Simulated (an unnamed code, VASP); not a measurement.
# CoSi2: VASP beside the unnamed code

One calculation is typed for both programs; each brings its own data sets. How far apart do they land? The cell is taken from a series of runs on this material, whose earlier steps may have relaxed, scaled, displaced or heated it; both programs get it as it stands.

Main program and level: unnamed code; plane waves, with VASP 6.6.1 beside it; PBEsol.

**1. The structure**

The structure is tetragonal, space group I4/mmm (No. 139). Conventional cell: a = 3.742 Å, b = 3.742 Å, c = 5.366 Å, α = 90.00°, β = 90.00°, γ = 90.00°. Si has 4 Co at 2.30 Å nearest. Nearest to Co lie 8 Si at 2.30 Å. Farther neighbours are not listed.

**2. The unnamed code: zone-centre phonons, PBEsol**

The unnamed code runs on its PAW soft_1 files.

Second derivatives magnify differences that forces hide, and they need a tight electronic threshold.

Input file input.yaml:

```yaml
crystal:
  lattice:
    - [0.0, 2.6462458802, 2.6828377732]
    - [2.6462458802, 0.0, 2.6828377732]
    - [2.6462458802, 2.6462458802, 0.0]
  atoms:
    - { symbol: Si, position: [0.25, 0.25, 0.25] }
    - { symbol: Si, position: [0.75, 0.75, 0.75] }
    - { symbol: Co, position: [0.0, 0.0, 0.0] }
kpoints:
  mp_grid: { grid: [16, 16, 16] }
hamiltonian:
  xc: pbesol
  pseudopotentials: { kind: paw, paw: { folder: soft_1 }, xc_functional: pbe }
scf:
  occupations: { method: methfessel_paxton, width: 0.2 }
output:
  eigenvalues: true
phonons:
  method: dfpt
```

On the command line:

```console
$ dft run input.yaml --threads 4 --pin off --max-ram 10240MiB --backend cpu --events-out ev --progress --plain --runs-dir out
```

Numbers of over 12 decimals in the logs are rounded to 6 here.

What it wrote:

```text
zone centre: on kpoints.mp_grid the ground state, and the responses unless they are solved on pairs of k-points, stand on 621 of the mesh's 4096 k-points, reduced under 4 symmetry operations, with k and −k counted as one. Each operation leaves every solved displacement unchanged or reverses it
Engine: dft, x86_64-unknown-linux-gnu
Pseudopotentials: kind: paw
Pseudopotential: Si, paw, valence charge 4, recommended cutoff 420 eV (normal), soft_1/Si.paw
Pseudopotential: Co, paw, valence charge 17, recommended cutoff 420 eV (normal), soft_1/Co.paw
Functional definition: PBEsol
  exchange = pbesol_x
  correlation = pbesol_c
Crystal: 3 atoms, lattice volume = 37.574 Å³
Basis set: ecut = 420 eV, 725 PW (Γ), exchange–correlation on 54×54×54 points (8 copies of the dense FFT grid, shifted against one another)
Bands: 17, of which v1, the nominal top of the filled ones, is band 13 counted from 1 (12 counted from 0)
Symmetry: 16 space group operations
k-points: 621 of 4096 (irreducible under 4 space group operations, time reversal used)
Non-local potential: Si, projectors of the file, l = 0: 2, l = 1: 2, l = 2: 1
Non-local potential: Co, projectors of the file, l = 0: 3, l = 1: 2, l = 2: 3, l = 3: 1
PAW form: soft (Blöchl's): semilocal exchange-correlation on the pseudo side does not see the compensation charge
PAW frozen core: Si, regenerated for the run's functional, and the local potential with it (the file was generated under x = pbe(κ = 0.804, μ = 0.219515), c = pbe(β = 0.066725))
PAW frozen core: Co, regenerated for the run's functional, and the local potential with it (the file was generated under x = pbe(κ = 0.804, μ = 0.219515), c = pbe(β = 0.066725))
PAW one-centre angular grid: Si, 110 points (default); XC on 64 Gauss nodes
PAW one-centre angular grid: Co, 590 points (default); XC on 64 Gauss nodes
Initial density: superposition of atomic densities (chi_scale 0.1, normalization cell, long waves kept (reshape's long-wave potential 0.00 eV rms))
Initial wavefunctions: pseudopotential atomic-orbital guess
Functional: x = pbesol(κ = 0.804, μ = 0.123457), c = pbesol(β = 0.046)
SCF iter   1: F=—  HF=-6338.952445 eV  |F-HF|=—  |Δ(HF+E_count)|=         —  Δρ=1.38e-1  dr2=8.01e0  ethr=3.10e-3  ⟨swp⟩=5.1  Hψ=53747  notcnv=0
preconditioner: auto → Kerker (q_TF=auto, 2.549 Å⁻¹)  [metal: Δε(μ)=0.012 eV  Ē_g=8.886 eV  σ=0.200 eV  W_gap=0.05  n_scr=14 (ndim 8)  ℏωp=25.0 eV  f_vac=0.000  D(μ)=0.95/eV (n_scr^D=8)]
SCF iter   2: F=—  HF=-6338.214196 eV  |F-HF|=—  |Δ(HF+E_count)|=   7.38e-1  S|Δr|=    0.00e0  Δρ=5.93e-2  dr2=2.05e0  ethr=3.10e-3  ⟨swp⟩=2.6  Hψ=21867  notcnv=0  defer=113
SCF iter   3: F=—  HF=-6337.749803 eV  |F-HF|=—  |Δ(HF+E_count)|=   4.64e-1  S|Δr|=    0.00e0  Δρ=2.11e-2  dr2=2.32e-1  ethr=3.10e-3  ⟨swp⟩=2.1  Hψ=18393  notcnv=0  defer=113
SCF iter   4: F=—  HF=-6337.721768 eV  |F-HF|=—  |Δ(HF+E_count)|=   2.80e-2  S|Δr|=    0.00e0  Δρ=9.66e-3  dr2=2.54e-2  ethr=9.27e-4  ⟨swp⟩=1.2  Hψ=15610  notcnv=0  defer=111
SCF iter   5: F=—  HF=-6337.720964 eV  |F-HF|=—  |Δ(HF+E_count)|=   8.04e-4  S|Δr|=    0.00e0  Δρ=3.37e-3  dr2=5.49e-3  ethr=1.02e-4  ⟨swp⟩=1.1  Hψ=10844  notcnv=0  defer=106
SCF iter   6: F=—  HF=-6337.720215 eV  |F-HF|=—  |Δ(HF+E_count)|=   7.49e-4  S|Δr|=    0.00e0  Δρ=8.45e-4  dr2=4.53e-4  ethr=2.20e-5  ⟨swp⟩=1.0  Hψ=10545  notcnv=0  defer=106
SCF iter   7: F=—  HF=-6337.720205 eV  |F-HF|=—  |Δ(HF+E_count)|=   1.02e-5  S|Δr|=    0.00e0  Δρ=1.42e-4  dr2=1.27e-5  ethr=1.81e-6  ⟨swp⟩=2.2  Hψ=15602  notcnv=0  defer=106
SCF iter   8: F=—  HF=-6337.720206 eV  |F-HF|=—  |Δ(HF+E_count)|=   1.02e-6  S|Δr|=    0.00e0  Δρ=1.54e-5  dr2=1.50e-7  ethr=5.07e-8  ⟨swp⟩=2.1  Hψ=13232  notcnv=0  defer=106
SCF iter   9: F=—  HF=-6337.720206 eV  |F-HF|=—  |Δ(HF+E_count)|=   2.91e-8  S|Δr|=    0.00e0  Δρ=2.82e-6  dr2=2.59e-9  ethr=6.01e-10  ⟨swp⟩=2.0  Hψ=15338  notcnv=0  defer=106
SCF iter  10: F=-6337.720206 eV  HF=-6337.720206 eV  |F-HF|=1.82e-12  |Δ(HF+E_count)|=  8.64e-11  S|Δr|=    0.00e0  Δρ=1.85e-7  dr2=6.67e-12  ethr=1.00e-12  ⟨swp⟩=5.8  Hψ=57884  notcnv=0
SCF 1 converged in 10 iterations: F = -6337.720206 eV  dr2 = 6.67e-12
  greatest PAW one-centre occupation: 1.000 electrons in one spin orbital (limit 2), on the Co atom at site 2 (counted from 0), in its partial waves of l = 1
DFPT response loops at Γ: preconditioner auto → Kerker (q_TF=auto, 2.549 Å⁻¹) (partly filled bands, converged f_vac=0.000); β = 1.00, the filter's whole step (`scf.mixing.beta` (0.50) is not read by the response loops under this deck's `scf.mixing.preconditioner`; to damp them name `kerker` or `kerker_dos`, under which they read `scf.mixing.beta`, and type it under 1.00, their step now; both keys bind the ground state too); Broyden in place of MSR1
SCF converged after 10 iterations
Stability not checked: this state was not tested for a lower state beside it, because cold or Methfessel-Paxton smearing, or corrected tetrahedra, fill the levels in a way that the test cannot read (fill_not_monotonic; see scf.lower_state_search)
Free energy (F): -6337.720206 eV
Harris-Foulkes:  -6337.720206 eV  (|F-HF|=1.82e-12)
Internal energy: -6337.720968 eV  (E = F + TS)
E sigma→0 (E₀):  -6337.720397 eV
Entropy (-TS):   0.000762 eV (0.254 meV/atom)
Fermi energy:    13.110094 eV
--- Per-component energies (eV) ---
  E_band       = -278.067113
  E_kinetic    = 385.720859
  E_local      = -3885.682832  (includes V_loc(G=0)·N_el)
  E_nonlocal   = 481.106729
  E_hartree    = 1761.854272
  E_xc         = -208.745042
  E_vxc        = -221.096426  (∫ρ·V_xc dr)
  E_paw        = -2536.594005  (= ΣΔE_a)
  E_vpaw       = -561.823910  (= ΣTr[D̂ρ^β])
  E_aug_tail   = 0.000029  (compensation charges beyond the density's cutoff)
  E_ewald      = -2335.632519
  E_core_change = 0.251541  (= ΣΔE_core)
  E_smearing   = 0.000762  (= −TS)
  E_closure    = 0.000000  (closes the sum)
  Σ components = -6337.720206   (vs F -6337.720206, Δ=0.00e0)
--- Band table (eV; the first three rows and the last of 621) ---
  k-point 0: bands = [... 9 lower, 11.1833, 14.1226, 16.4501, 16.5992, 16.5992, 16.6017, 16.6017, 16.7847]
  k-point 1: bands = [... 9 lower, 11.1639, 14.1699, 15.4696, 16.0298, 16.0340, 17.1993, 17.2142, 17.7966]
  k-point 2: bands = [... 9 lower, 11.1143, 13.8700, 14.9458, 15.4646, 15.4883, 17.6047, 17.6840, 18.2781]
  k-point 620: bands = [... 9 lower, 11.0851, 11.0851, 11.0942, 11.7636, 14.8884, 16.0697, 21.7065, 22.9627]
--- Phonons (Γ-DFPT): 4 representative perturbations + reference, on 621 of 4096 k-points (Σ response iterations 12) ---
  k mesh reduced under 4 symmetry operations, with k and −k counted as one. Each operation leaves every solved displacement unchanged or reverses it
  ASR residual: 3.583e-5 → 0.000e0 eV/Å²; symmetrization residual: 9.224e-7 eV/Å²
  ASR residual per site (eV/Å²): 3.58e-5 3.58e-5 1.23e-5
  Γ frequencies (cm⁻¹): 0.00 0.00 0.00 328.94 341.26 341.74 341.74 346.22 346.22
  non-analytic LO–TO correction: not included (Born effective charges unavailable; polar crystals: no LO–TO splitting at Γ)
```

Wall time 1.9 min (4 threads of Intel Xeon at 2.50GHz (Skylake/Cascade Lake), shared host); peak memory 1.4 GiB.

In the SCF lines HF is the Harris–Foulkes energy and dr2 the Hartree energy of the density residual, in eV; the loop may stop once dr2 is under the threshold and the program's other checks hold. Hψ counts applications of the Hamiltonian.

[end of part 1 of 2]

[Lines on the potential files, build, host, timing and source positions are cut from VASP's logs without a mark.]

[Logs are printed without paths, hosts, clocks, repeated set-up lines and the standing remarks that a program may print on its own settings, such as how far it seeks lower states.]

[Hosts, paths, dates, database ids (printed as entryN), source tags and the programs' standing remarks are cut or masked in the printed files.]

[VASP runs that did not converge can be left out without a line of their own.]
